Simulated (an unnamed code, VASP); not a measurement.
# ZrSe2 in two plane-wave programs, part 2 of 2

Wanted: the spread between two codes on one cell, functional and k mesh. The cell is taken from a series of runs on this material, whose earlier steps may have relaxed, scaled, displaced or heated it; both programs get it as it stands.

VASP 6.6.1 and the unnamed code.

So far: Set-up; VASP: zone-centre phonons, PBEsol.

**3. The unnamed code: zone-centre phonons, PBEsol**

Level of this step: the unnamed code beside VASP: Kohn-Sham DFT, plane waves, PBEsol (unnamed code).

The unnamed code runs on its default PAW (the set named soft_2) files.

The same cell, functional, mesh and smearing now go to the unnamed code, which takes its cutoff from its data sets.

File input.yaml:

```yaml
crystal:
  lattice:
    - [3.7292541186, 0.0, 0.0]
    - [-1.8646270593, 3.2296288039, 0.0]
    - [0.0, 0.0, 6.1370325105]
  atoms:
    - { symbol: Zr, position: [0.0, 0.0, 0.0] }
    - { symbol: Se, position: [0.6666666667, 0.3333333333, 0.7413279787] }
    - { symbol: Se, position: [0.3333333333, 0.6666666667, 0.2586720213] }
kpoints:
  mp_grid: { grid: [12, 12, 6] }
hamiltonian:
  xc: pbesol
scf:
  occupations: { method: gaussian, width: 0.01 }
output:
  eigenvalues: true
phonons:
  method: fd
  supercell: [1, 1, 1]
  amplitude: 0.01
```

The run is started by

```bash
dft run input.yaml --threads 8 --pin off --max-ram 14336MiB --backend cpu --events-out ev --progress --plain --runs-dir out
```

Numbers of over 12 decimals in the logs are rounded to 6 here.

Output:

```text
Engine: dft, aarch64-unknown-linux-gnu
Pseudopotentials: kind: paw
Pseudopotential: Zr, paw, valence charge 12, recommended cutoff 420 eV (normal), Zr.paw
Pseudopotential: Se, paw, valence charge 16, recommended cutoff 420 eV (normal), Se.paw
Functional definition: PBEsol
  exchange = pbesol_x
  correlation = pbesol_c
Crystal: 3 atoms, lattice volume = 73.915 Å³
Basis set: ecut = 420 eV, 1449 PW (Γ), exchange–correlation on 50×50×90 points (8 copies of the dense FFT grid, shifted against one another)
Bands: 27, of which v1, the nominal top of the filled ones, is band 22 counted from 1 (21 counted from 0)
Symmetry: 12 space group operations
k-points: 100 of 864
Non-local potential: Zr, projectors of the file, l = 0: 3, l = 1: 2, l = 2: 2, l = 3: 2
Non-local potential: Se, projectors of the file, l = 0: 2, l = 1: 2, l = 2: 3, l = 3: 1
PAW form: soft (Blöchl's): semilocal exchange-correlation on the pseudo side does not see the compensation charge
PAW frozen core: Zr, regenerated for the run's functional, and the local potential with it (the file was generated under x = pbe(κ = 0.804, μ = 0.219515), c = pbe(β = 0.066725))
PAW frozen core: Se, regenerated for the run's functional, and the local potential with it (the file was generated under x = pbe(κ = 0.804, μ = 0.219515), c = pbe(β = 0.066725))
PAW one-centre angular grid: Zr, 590 points (default); XC on 64 Gauss nodes
PAW one-centre angular grid: Se, 590 points (default); XC on 64 Gauss nodes
Initial density: superposition of atomic densities (neutral atoms: chi_scale 0, normalization atom), corrected by the library's trained network
Initial wavefunctions: pseudopotential atomic-orbital guess
Functional: x = pbesol(κ = 0.804, μ = 0.123457), c = pbesol(β = 0.046)
SCF iter   1: F=—  HF=-14981.085855 eV  |F-HF|=—  |Δ(HF+E_count)|=         —  Δρ=2.34e-3  dr2=4.67e-3  ethr=1.77e-3  ⟨swp⟩=6.2  Hψ=10481  notcnv=0
preconditioner: auto → Resta (q_TF=auto, 2.502 Å⁻¹)  ε∞=5.7  [insulator: Δε(μ)=0.071 eV  Ē_g=8.001 eV  σ=0.010 eV  W_gap=1.00  n_scr=22 (ndim 8)  ℏωp=17.3 eV  f_vac=0.040  D(μ)=0.00/eV (n_scr^D=0)  ε∞_Penn≈5.7]
SCF iter   2: F=—  HF=-14981.084869 eV  |F-HF|=—  |Δ(HF+E_count)|=   9.86e-4  Δρ=1.27e-3  dr2=1.05e-3  ethr=1.06e-5  ⟨swp⟩=2.1  Hψ=5958  notcnv=0  defer=99
SCF iter   3: F=—  HF=-14981.084915 eV  |F-HF|=—  |Δ(HF+E_count)|=   4.61e-5  Δρ=5.93e-4  dr2=2.82e-4  ethr=2.38e-6  ⟨swp⟩=2.4  Hψ=3883  notcnv=0  defer=99
SCF iter   4: F=—  HF=-14981.084964 eV  |F-HF|=—  |Δ(HF+E_count)|=   4.88e-5  Δρ=1.10e-4  dr2=1.74e-5  ethr=6.41e-7  ⟨swp⟩=2.0  Hψ=3792  notcnv=0  defer=99
SCF iter   5: F=—  HF=-14981.084968 eV  |F-HF|=—  |Δ(HF+E_count)|=   3.75e-6  Δρ=3.86e-5  dr2=1.15e-6  ethr=3.95e-8  ⟨swp⟩=2.0  Hψ=3456  notcnv=0  defer=99
SCF iter   6: F=—  HF=-14981.084969 eV  |F-HF|=—  |Δ(HF+E_count)|=   1.64e-6  Δρ=1.40e-5  dr2=1.82e-7  ethr=2.61e-9  ⟨swp⟩=2.0  Hψ=4727  notcnv=0  defer=99
SCF iter   7: F=—  HF=-14981.084970 eV  |F-HF|=—  |Δ(HF+E_count)|=   3.00e-7  Δρ=2.73e-6  dr2=1.15e-8  ethr=4.14e-10  ⟨swp⟩=2.0  Hψ=3401  notcnv=0  defer=99
SCF iter   8: F=—  HF=-14981.084970 eV  |F-HF|=—  |Δ(HF+E_count)|=   9.13e-9  Δρ=9.75e-7  dr2=1.32e-9  ethr=2.62e-11  ⟨swp⟩=2.0  Hψ=4679  notcnv=0  defer=99
SCF iter   9: F=-14981.084970 eV  HF=-14981.084970 eV  |F-HF|=3.46e-11  |Δ(HF+E_count)|=  8.48e-10  Δρ=2.17e-7  dr2=4.95e-11  ethr=2.27e-12  ⟨swp⟩=7.0  Hψ=10208  notcnv=0
SCF 1 converged in 9 iterations: F = -14981.084970 eV  dr2 = 4.95e-11
  greatest PAW one-centre occupation: 1.000 electrons in one spin orbital (limit 2), on the Se atom at site 2 (counted from 0), in its partial waves of l = 2
WARN: the harmonic batch is taken at displacements of 0.005 Å and a dr2 threshold of 2.5e-10 eV from here on, in place of the typed 0.01 Å and 1.0e-9 eV, a step that its levels, its solves or its constants may not bear out (scf.occupations.method, Limitations)
SCF iter   1: F=—  HF=-14981.085855 eV  |F-HF|=—  |Δ(HF+E_count)|=         —  Δρ=2.34e-3  dr2=4.67e-3  ethr=1.77e-3  ⟨swp⟩=6.2  Hψ=10481  notcnv=0
[...]
SCF 5 converged in 8 iterations: F = -14981.084904 eV  dr2 = 1.05e-11
the harmonic batch is solved at displacements of 0.0025 Å and a dr2 threshold of 6.3e-11 eV too, to whose constants those of 0.005 Å and 2.5e-10 eV are held (scf.occupations.method, Limitations)
[...]
SCF 6 converged in 9 iterations: F = -14981.084970 eV  dr2 = 4.95e-11
[...]
SCF 7 converged in 7 iterations: F = -14981.084951 eV  dr2 = 4.76e-11
[...]
preconditioner: auto → Resta (q_TF=auto, 2.502 Å⁻¹)  ε∞=5.7  [insulator: Δε(μ)=0.087 eV  Ē_g=8.008 eV  σ=0.010 eV  W_gap=1.00  n_scr=22 (ndim 8)  ℏωp=17.3 eV  f_vac=0.035  D(μ)=0.00/eV (n_scr^D=0)  ε∞_Penn≈5.7]
[...]
SCF iter   6: F=—  HF=-14981.084953 eV  |F-HF|=—  |Δ(HF+E_count)|=  4.98e-10  Δρ=5.11e-7  dr2=4.39e-10  ethr=3.90e-12  ⟨swp⟩=2.0  Hψ=10876  notcnv=0
SCF iter   7: F=-14981.084953 eV  HF=-14981.084953 eV  |F-HF|=7.28e-12  |Δ(HF+E_count)|=  5.46e-11  Δρ=1.75e-7  dr2=3.55e-11  ethr=1.00e-12  ⟨swp⟩=3.2  Hψ=26705  notcnv=0
SCF 8 converged in 7 iterations: F = -14981.084953 eV  dr2 = 3.55e-11
iter 1 solved again at ethr=9.18e-8 eV; its pass at ethr=3.10e-3 eV (dr2=4.04e-5 eV) is discarded
SCF iter   1: F=—  HF=-14981.084961 eV  |F-HF|=—  |Δ(HF+E_count)|=         —  Δρ=1.32e-4  dr2=9.90e-6  ethr=9.18e-8  ⟨swp⟩=3.1  Hψ=42398  notcnv=0
preconditioner: auto → Resta (q_TF=auto, 2.502 Å⁻¹)  ε∞=5.7  [insulator: Δε(μ)=0.090 eV  Ē_g=8.011 eV  σ=0.010 eV  W_gap=1.00  n_scr=22 (ndim 8)  ℏωp=17.3 eV  f_vac=0.035  D(μ)=0.00/eV (n_scr^D=0)  ε∞_Penn≈5.7]
SCF iter   2: F=—  HF=-14981.084954 eV  |F-HF|=—  |Δ(HF+E_count)|=   6.79e-6  Δρ=6.85e-5  dr2=2.74e-6  ethr=2.25e-8  ⟨swp⟩=1.3  Hψ=6618  notcnv=0
SCF iter   3: F=—  HF=-14981.084954 eV  |F-HF|=—  |Δ(HF+E_count)|=   7.85e-7  Δρ=9.89e-6  dr2=1.03e-7  ethr=6.22e-9  ⟨swp⟩=2.0  Hψ=11471  notcnv=0
SCF iter   4: F=—  HF=-14981.084954 eV  |F-HF|=—  |Δ(HF+E_count)|=   4.88e-9  Δρ=4.35e-6  dr2=2.15e-8  ethr=2.34e-10  ⟨swp⟩=2.0  Hψ=11375  notcnv=0
SCF iter   5: F=—  HF=-14981.084954 eV  |F-HF|=—  |Δ(HF+E_count)|=   7.82e-9  Δρ=1.07e-6  dr2=1.61e-9  ethr=4.90e-11  ⟨swp⟩=2.0  Hψ=11276  notcnv=0
SCF iter   6: F=—  HF=-14981.084954 eV  |F-HF|=—  |Δ(HF+E_count)|=  4.95e-10  Δρ=4.64e-7  dr2=3.34e-10  ethr=3.66e-12  ⟨swp⟩=2.0  Hψ=11614  notcnv=0
SCF iter   7: F=-14981.084954 eV  HF=-14981.084954 eV  |F-HF|=1.09e-11  |Δ(HF+E_count)|=  6.91e-11  Δρ=1.77e-7  dr2=4.00e-11  ethr=1.00e-12  ⟨swp⟩=2.9  Hψ=26665  notcnv=0
SCF 9 converged in 7 iterations: F = -14981.084954 eV  dr2 = 4.00e-11
the harmonic batch is taken at displacements of 0.0025 Å and a dr2 threshold of 6.3e-11 eV from here on, in place of 0.005 Å and 2.5e-10 eV, a step that its levels, its solves or its constants may not bear out (scf.occupations.method, Limitations); of what is allowed (1 % of a squared frequency or a pattern's product, and what the solves leave) the two part by 0.02
SCF converged after 9 iterations
Free energy (F): -14981.084970 eV
Harris-Foulkes:  -14981.084970 eV  (|F-HF|=3.27e-11)
Internal energy: -14981.084970 eV  (E = F + TS)
E sigma→0 (E₀):  -14981.084970 eV
Fermi energy:    9.361528 eV
--- Per-component energies (eV) ---
  E_band       = -876.042408
  E_kinetic    = 571.019571
  E_local      = -5702.430144  (includes V_loc(G=0)·N_el)
  E_nonlocal   = -1106.083412
  E_hartree    = 2696.768029
  E_xc         = -368.319349
  E_vxc        = -388.039261  (∫ρ·V_xc dr)
  E_paw        = -6634.574468  (= ΣΔE_a)
  E_vpaw       = 355.955873  (= ΣTr[D̂ρ^β])
  E_aug_tail   = -0.001161  (compensation charges beyond the density's cutoff)
  E_ewald      = -4439.646656
  E_core_change = 2.182621  (= ΣΔE_core)
  E_smearing   = -0.000000  (= −TS)
  E_closure    = -0.000000  (closes the sum)
  Σ components = -14981.084970   (vs F -14981.084970, Δ=0.00e0)
--- Forces (eV/Å), atoms counted from 1 ---
  atom   1  Zr     0.00000000     0.00000000     0.00000000
  atom   2  Se    -0.00000000     0.00000000     0.00013598
  atom   3  Se    -0.00000000     0.00000000    -0.00013598
  max |Σ_I F_I| component: 9.25e-18 eV/Å
--- Band table (eV; the first three rows and the last of 100) ---
  k-point 0: bands = [... 18 lower, 6.6393, 9.2879, 9.3169, 9.3169, 10.3340, 10.3340, 10.6319, 13.5161, ... 1 higher]
  k-point 1: bands = [... 18 lower, 6.6541, 8.6496, 9.2615, 9.2615, 10.3259, 10.3259, 10.8932, 13.6310, ... 1 higher]
  k-point 2: bands = [... 18 lower, 6.6847, 7.5766, 9.1544, 9.1544, 10.3090, 10.3090, 11.1017, 13.8707, ... 1 higher]
  k-point 99: bands = [... 18 lower, 5.8433, 6.6824, 7.1589, 7.1589, 11.1687, 11.3792, 11.3792, 14.3328, ... 1 higher]
--- Phonons: 3 displaced members + reference (amplitude 0.0025 Å, Σ member SCF iterations 21) ---
  symmetry images taken by strict's conditions (phonons.symmetry_images: auto; settled by no image being taken that strict refuses)
  ASR residual: 5.486e-4 → 0.000e0 eV/Å²; symmetrization residual: 2.230e-4 eV/Å²
  largest component of a force at the reference: 1.4e-4 eV/Å
  ASR residual per site (eV/Å²): 4.10e-4 5.49e-4 5.49e-4
  Γ frequencies (cm⁻¹): 0.00 0.00 0.00 106.61 106.61 144.05 144.05 189.87 246.59
  density of states and harmonic sums: on the 19×19×10 q-mesh, interpolated from the force constants of a 1×1×1 supercell (no non-analytic term)
  largest difference from the sums on the solved wave vectors: F 5.97e-1 eV, S 8.56e-4 and C_V 2.58e-4 eV/K
  zero-point energy: 0.069560 eV/cell   skipped modes (ω ≤ 0): 3   left out of the sums: 9.23e-5 of the cell's modes: C_V's classical limit lies that fraction below 3 k_B per atom; for a crystal, a wire or a layer, F and S can be off by more, and a phonons.interpolated_qmesh denser along its periods is the remedy for the sampling
```

It took 32 s on 8 threads of Arm Neoverse V2, shared host; peak memory 0.69 GiB.

**4. Side by side**

Known differences besides the potentials themselves: the data sets hold 44 valence electrons in the unnamed code (on its default PAW (the set named soft_2) files) and 24 in VASP; the cutoff is 420 eV in the unnamed code and 500 eV in VASP; the unnamed code makes its cores anew for this functional, VASP keeps those of its PBE data sets. Total energies have different zeros and are not compared.

Compared:

```csv
quantity,unnamed code,VASP,difference
optical mode 1 to 2 (cm⁻¹),106.6,109.6,-2.75 %
optical mode 3 to 4 (cm⁻¹),144.1,144.6,-0.37 %
optical mode 5 (cm⁻¹),189.9,190.4,-0.27 %
optical mode 6 (cm⁻¹),246.6,247.6,-0.41 %
```

Modes are paired by rising frequency, not by their patterns, so a pair may set unlike modes beside each other; they are those without the splitting of longitudinal modes.

**5. Outcome**

```
r.m.s. difference of the optical zone-centre modes, each program's sorted by frequency (zone-centre phonons, PBEsol) : 1.8 cm⁻¹
difference in optical mode 1 to 2 (zone-centre phonons, PBEsol)                                                      : -2.8 %
```

**Reading.** The r.m.s. difference of the optical zone-centre modes, each program's sorted by frequency is 1.8 cm⁻¹ (zone-centre phonons, PBEsol). The data sets hold unlike numbers of valence electrons (44 in the unnamed code and 24 in VASP), so part of the differences may come from the potentials. Among the rows given in per cent, the largest difference of the zone-centre phonons, PBEsol pair is in optical mode 1 to 2, -2.8 %. How closely two codes agree says nothing of how well the functional describes the real material.

[Lines on the potential files, build, host, timing and source positions are cut from VASP's logs without a mark.]

[Logs are printed without paths, hosts, clocks, repeated set-up lines and the standing remarks that a program may print on its own settings, such as how far it seeks lower states.]

[Hosts, paths, dates, database ids (printed as entryN), source tags and the programs' standing remarks are cut or masked in the printed files.]

[VASP runs that did not converge can be left out without a line of their own.]
